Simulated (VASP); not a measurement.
# ScPt3 (Pm-3m) in VASP: further runs, part 2 of 3

VASP 6.6.1. Earlier steps stand in the parts before.

### Step 3. Single point, r2SCAN

This run uses another cell than the first one, of 15.44 Å³/atom.

POSCAR reads:

```
ScPt3
1.0
    3.9531450600      0.0000000000      0.0000000000
    0.0000000000      3.9531450600      0.0000000000
    0.0000000000      0.0000000000      3.9531450600
Sc Pt
1 3
Direct
    0.0000000000      0.0000000000      0.0000000000
    0.0000000000      0.5000000000      0.5000000000
    0.5000000000      0.0000000000      0.5000000000
    0.5000000000      0.5000000000      0.0000000000
```

INCAR.step1 reads:

```
SYSTEM = ScPt3
  PREC = Accurate
  ENCUT = 630
  ISMEAR = -1
  SIGMA = 0.1
  LREAL = .FALSE.
  LASPH = .TRUE.
  NELM = 120
  NBANDS = 40
  GGA = PE
  ALGO = Normal
  EDIFF = 1E-5
  LWAVE = .TRUE.
  LCHARG = .FALSE.
  GGA_COMPAT = .FALSE.
```

INCAR.step2 reads:

```
SYSTEM = ScPt3
  PREC = Accurate
  ENCUT = 630
  EDIFF = 1E-6
  ISMEAR = -1
  SIGMA = 0.1
  LREAL = .FALSE.
  LASPH = .TRUE.
  NELM = 120
  ALGO = Normal
  ISIF = 2
  LWAVE = .FALSE.
  LCHARG = .TRUE.
  METAGGA = R2SCAN
  LMIXTAU = .TRUE.
  LELF = .TRUE.
  LVHAR = .TRUE.
  NBANDS = 40
  ISTART = 1
  GGA_COMPAT = .FALSE.
```

KPOINTS reads:

```
Automatic mesh
0
G
  9 9 9
  0 0 0
```

Potentials or basis: VASP PAW PBE potentials, release 64 (Sc_sv, Pt_sv_GW).

On the command line:

```sh
> cat potpaw_PBE.64/Sc_sv/POTCAR potpaw_PBE.64/Pt_sv_GW/POTCAR > POTCAR
> cp INCAR.step1 INCAR
> mpirun -np 1 vasp_std > vasp.out
> cp INCAR.step2 INCAR
> mpirun -np 1 vasp_std > vasp.out
```

OUTCAR:

```text
SYSTEM = ScPt3
   PREC = Accurate
   ENCUT = 630
   EDIFF = 1E-6
   ISMEAR = -1
   LREAL = .FALSE.
   LASPH = .TRUE.
   NELM = 120
   ISIF = 2
   METAGGA = R2SCAN
   ISTART = 1

 ion  position               nearest neighbor table
   1  0.000  0.000  0.000-   2 2.80   3 2.80   4 2.80   2 2.80   3 2.80   2 2.80   4 2.80   2 2.80
                             3 2.80   4 2.80   3 2.80   4 2.80
   2  0.000  0.500  0.500-   1 2.80   3 2.80   4 2.80   1 2.80   4 2.80   1 2.80   3 2.80   1 2.80
                             3 2.80   4 2.80   4 2.80   3 2.80
   3  0.500  0.000  0.500-   1 2.80   2 2.80   4 2.80   1 2.80   4 2.80   2 2.80   4 2.80   4 2.80
                             1 2.80   2 2.80   1 2.80   2 2.80
   4  0.500  0.500  0.000-   1 2.80   2 2.80   3 2.80   2 2.80   3 2.80   1 2.80   3 2.80   3 2.80
                             1 2.80   2 2.80   2 2.80   1 2.80

  LATTYP: Found a simple cubic cell.
 ALAT       =     3.9531450600

  Lattice vectors:

 A1 = (   3.9531450600,   0.0000000000,   0.0000000000)
 A2 = (   0.0000000000,   3.9531450600,   0.0000000000)
 A3 = (   0.0000000000,   0.0000000000,   3.9531450600)

Analysis of symmetry for initial positions (statically):
=====================================================================
 Subroutine PRICEL returns:
 Original cell was already a primitive cell.

 Routine SETGRP: Setting up the symmetry group for a
 simple cubic supercell.

 Subroutine GETGRP returns: Found 48 space group operations
 (whereof 48 operations were pure point group operations)
 out of a pool of 48 trial point group operations.

The static configuration has the point symmetry O_h .

Analysis of symmetry for dynamics (positions and initial velocities):
=====================================================================
 Subroutine PRICEL returns:
 Original cell was already a primitive cell.

 Routine SETGRP: Setting up the symmetry group for a
 simple cubic supercell.

 Subroutine GETGRP returns: Found 48 space group operations
 (whereof 48 operations were pure point group operations)
 out of a pool of 48 trial point group operations.

The dynamic configuration has the point symmetry O_h .

 Subroutine INISYM returns: Found 48 space group operations
 (whereof 48 operations are pure point group operations),
 and found     1 'primitive' translations

----------------------------------------------------------------------------------------

                                     Primitive cell

  volume of cell :      61.7772

  direct lattice vectors                    reciprocal lattice vectors
     3.953145060  0.000000000  0.000000000     0.252963143  0.000000000  0.000000000
     0.000000000  3.953145060  0.000000000     0.000000000  0.252963143  0.000000000
     0.000000000  0.000000000  3.953145060     0.000000000  0.000000000  0.252963143

  length of vectors
     3.953145060  3.953145060  3.953145060     0.252963143  0.252963143  0.252963143

  position of ions in fractional coordinates (direct lattice)
     0.000000000  0.000000000  0.000000000
     0.000000000  0.500000000  0.500000000
     0.500000000  0.000000000  0.500000000
     0.500000000  0.500000000  0.000000000

  ion indices of the primitive-cell ions
   primitive index   ion index
                 1           1
[... 27 lines left out ...]

 Found     35 irreducible k-points:

 Following reciprocal coordinates:
            Coordinates               Weight
  0.000000  0.000000  0.000000      1.000000
  0.111111  0.000000  0.000000      6.000000
  0.222222  0.000000  0.000000      6.000000
  0.333333  0.000000  0.000000      6.000000
  0.444444  0.000000  0.000000      6.000000
  0.111111  0.111111  0.000000     12.000000
[... 16 lines left out ...]
  0.333333  0.333333  0.111111     24.000000
  0.444444  0.333333  0.111111     48.000000
 [... further k-points ...]
   k-points           NKPTS =     35   k-points in BZ     NKDIM =     35   number of bands    NBANDS=     40
   number of dos      NEDOS =    301   number of ions     NIONS =      4
   total plane-waves  NPLWV =  32768
   dimension x,y,z NGX =    32 NGY =   32 NGZ =   32
   dimension x,y,z NGXF=    64 NGYF=   64 NGZF=   64
   ions per type =               1   3
   NGX,Y,Z   is equivalent  to a cutoff of  13.46, 13.46, 13.46 a.u.
   NGXF,Y,Z  is equivalent  to a cutoff of  26.91, 26.91, 26.91 a.u.
 SYSTEM =  ScPt3
   PREC   = accura    normal or accurate (medium, high low for compatibility)
   ISTART =      1    job   : 0-new  1-cont  2-samecut
   ICHARG =      0    charge: 1-file 2-atom 10-const
   ISPIN  =      1    spin polarized calculation?
   LNONCOLLINEAR =      F non collinear calculations
   LSORBIT =      F    spin-orbit coupling
   LASPH  =      T    aspherical Exc in radial PAW
   ENCUT  =  630.0 eV  46.30 Ry    6.80 a.u.   8.09  8.09  8.09*2*pi/ulx,y,z
   NELM   =    120;   NELMIN=  2; NELMDL=  0     # of ELM steps
   EDIFF  = 0.1E-05   stopping-criterion for ELM
   LREAL  =      F    real-space projection
   EDIFFG = 0.1E-04   stopping-criterion for IOM
   NSW    =      0    number of steps for IOM
   IBRION =     -1    ionic relax: 0-MD 1-quasi-New 2-CG
   NFREE  =      0    steps in history (QN), initial steepest desc. (CG)
   ISIF   =      2    stress and relaxation
   ISYM   =      2    0-nonsym 1-usesym 2-fastsym
   POTIM  = 0.5000    time-step for ionic-motion
   TEBEG  =    0.0;   TEEND  =   0.0 temperature during run
   PSTRESS=    0.0 pullay stress
   NELECT =      65.0000    total number of electrons
   NUPDOWN=      -1.0000    fix difference up-down
   EMIN   =  10.00;   EMAX   =-10.00  energy-range for DOS
   EFERMI =   0.00;   METHOD = LEGACY
   ISMEAR =    -1;   SIGMA  =   0.10  broadening in eV -4-tet -1-fermi 0-gaus
   EFERMI_NEDOS =   21; number of points for ismear=-14 and -15
   IALGO  =     38    algorithm
   IMIX   =      4    mixing-type and parameters
     AMIX     =   0.40;   BMIX     =  1.00
     AMIX_MAG =   1.60;   BMIX_MAG =  1.00
  volume/ion in A,a.u.               =      15.44       104.22
  Fermi-wavevector in a.u.,A,eV,Ry     =   1.665085  3.146555 37.722284  2.772510
  Thomas-Fermi vector in A             =   2.751517
   LORBIT       =      0    0 simple, 1 ext, 2 COOP (PROOUT), +10 PAW based schemes
   METAGGA = R2SCAN    functional components
   LHFCALC =     F    Hartree Fock is set to
   AEXX    =    0.0000 exact exchange contribution
   IVDW    =     0    specifies the selected vdW correction
   LEPSILON=     F    determine dielectric tensor
   LRPA    =     F    only Hartree local field effects (RPA)
 non-spin polarized calculation
  energy-cutoff  :      630.00
  volume of cell :       61.78
 maximum number of plane-waves:      2248
   NGX = 17   NGY = 17   NGZ = 17

 number of electron      65.0000001 magnetization

 Free energy of the ion-electron system (eV)
  ---------------------------------------------------
  ext. energy  EPLUGINS =         0.00000000
  ---------------------------------------------------
  free energy    TOTEN  =      -170.10794223 eV

  energy without entropy =     -170.03029828  energy(sigma->0) =     -170.06912026

 E-fermi :   9.3026     XC(G=0): -14.5500

 val. band max:        9.2841668993   @ k =   0.4444   0.1111   0.1111
 cond. band min:       9.3177134708   @ k =   0.3333   0.2222   0.2222
 fundamental gap:      0.0335465715
 Fermi energy:         9.3025747170

 k-point     1 :       0.0000    0.0000    0.0000
  band No.  band energies     occupation
      1     -91.2787      2.00000
      2     -91.2449      2.00000
      3     -91.2449      2.00000
      4     -45.0259      2.00000
      5     -45.0259      2.00000
      6     -45.0259      2.00000
[... 1021 lines left out ...]
     39      14.8105      0.00000
     40      15.2038      0.00000

 [... further k-points ...]

------------------------ aborting loop because EDIFF is reached ----------------------------------------

  FORCE on cell =-STRESS in cart. coord.  units (eV):
  Direction    XX          YY          ZZ          XY          YZ          ZX
  --------------------------------------------------------------------------------------
  -------------------------------------------------------------------------------------
  Total        1.7478930      1.7478930      1.7478930     -0.0000000      0.0000000     -0.0000000
  in kB       45.3311962     45.3311962     45.3311962     -0.0000000      0.0000000     -0.0000000
  external PRESSURE =      45.3311962 kB  Pullay stress =       0.0000000 kB

 VOLUME and BASIS-vectors are now :
 -----------------------------------------------------------------------------
  energy-cutoff  :      630.00
  volume of cell :       61.78
      direct lattice vectors                 reciprocal lattice vectors
     3.953145060  0.000000000  0.000000000     0.252963143  0.000000000  0.000000000
     0.000000000  3.953145060  0.000000000     0.000000000  0.252963143  0.000000000
     0.000000000  0.000000000  3.953145060     0.000000000  0.000000000  0.252963143

 POSITION                                       TOTAL-FORCE (eV/Angst)
 -----------------------------------------------------------------------------------
      0.00000      0.00000      0.00000         0.000000      0.000000      0.000000
      0.00000      1.97657      1.97657         0.000000      0.000000      0.000000
      1.97657      0.00000      1.97657         0.000000      0.000000      0.000000
      1.97657      1.97657      0.00000         0.000000      0.000000      0.000000
 -----------------------------------------------------------------------------------
    total drift:                                0.000000     -0.000000     -0.000000

  FREE ENERGIE OF THE ION-ELECTRON SYSTEM (eV)
  ---------------------------------------------------
  free  energy   TOTEN  =      -170.1079422309 eV

  energy  without entropy=     -170.0302982821  energy(sigma->0) =     -170.06912026
```

Wall time 2.1 min (1 thread of Intel Xeon 6975P-C (Granite Rapids), shared host); peak memory 0.25 GiB.

What came out:

- Free energy: -170.1079 eV
- Pressure: 4.5 GPa
- Band gap on the k mesh: zero (an odd number of electrons rules out a gap without spin polarisation)

Levels at points of the mesh, in eV from the Fermi level:
```tsv
k point	band 28	band 29	band 30	band 31	band 32	band 33	band 34	band 35	band 36	band 37
(0.00, 0.00, 0.00)	-1.20	-0.06	0.51	0.51	0.51	2.54	2.54	2.54	3.54	3.54
```

Caveat: the cell stands under pressure; the PAW data sets were made with another functional, which shifts forces and pressure a little; spin-orbit coupling is left out, which moves the levels of the heavy elements.

(Part 2 of 3 ends here.)

The gap in the log of VASP goes by the Fermi energy; the results here count the filled bands.